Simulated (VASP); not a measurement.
A run of VASP 6.6.1 is set up as follows.

Contents of INCAR:

```
SYSTEM = TeSe2
PREC = Accurate
ENCUT = 520
EDIFF = 1E-7
ISMEAR = -1
SIGMA = 0.05
LREAL = .FALSE.
LASPH = .TRUE.
NELM = 80
ALGO = Normal
ISIF = 2
LWAVE = .FALSE.
LCHARG = .FALSE.
LDIPOL = .TRUE.
IDIPOL = 3
DIPOL = 0.5 0.5 0.500
GGA = PE
NBANDS = 37
```

File KPOINTS:

```
regular mesh
0
G
  6 5 1
  0 0 0
```

Contents of POSCAR:

```
TeSe2
1.0
    4.3713238400      0.0000000000      0.0000000000
    0.0000000000      5.2857957799      0.0000000000
    0.0000000000      0.0000000000     24.8477282289
Se Te
6 3
Direct
    0.3768887300      0.8236648676      0.3018384591
    0.3768887300      0.1339353709      0.3727869219
    0.8768887300      0.8024649868      0.4645257686
    0.8768887300      0.1127354901      0.5354742314
    0.3768887300      0.7812651060      0.6272130781
    0.3768887300      0.0915356093      0.6981615409
    0.7462215400      0.4788001192      0.3373126905
    0.2462215400      0.4576002384      0.5000000000
    0.7462215400      0.4364003577      0.6626873095
```

Potentials or basis: VASP PAW PBE potentials, release 64 (Se, Te).

Command:

```bash
$ cat potpaw_PBE.64/Se/POTCAR potpaw_PBE.64/Te/POTCAR > POTCAR
$ mpirun -np 1 vasp_std > vasp.out
```

Question: What does it give for the largest force?

Answer: 0.321 eV/Å.

Question: Estimate the band gap on the k mesh.

Answer: 1.24 eV, indirect (least direct gap 1.33 eV).

Forces in eV/Å, atoms in the order of the input:
```
Se  -0.030  0.018 -0.117
Se  -0.179 -0.024  0.168
Se  -0.156 -0.016 -0.265
Se  -0.156  0.016  0.265
Se  -0.179  0.024 -0.168
Se  -0.030 -0.018  0.117
Te   0.204  0.029 -0.044
Te   0.321  0.000  0.000
Te   0.204 -0.029  0.044
```

Caveat: spin-orbit coupling is left out, which moves the levels of the heavy elements.

Timing: the PBE single point behind this (9 atoms in its input) took 4.8 min of wall time on one MPI rank of Intel Xeon Platinum 8488C (Sapphire Rapids). The host was shared with other jobs.
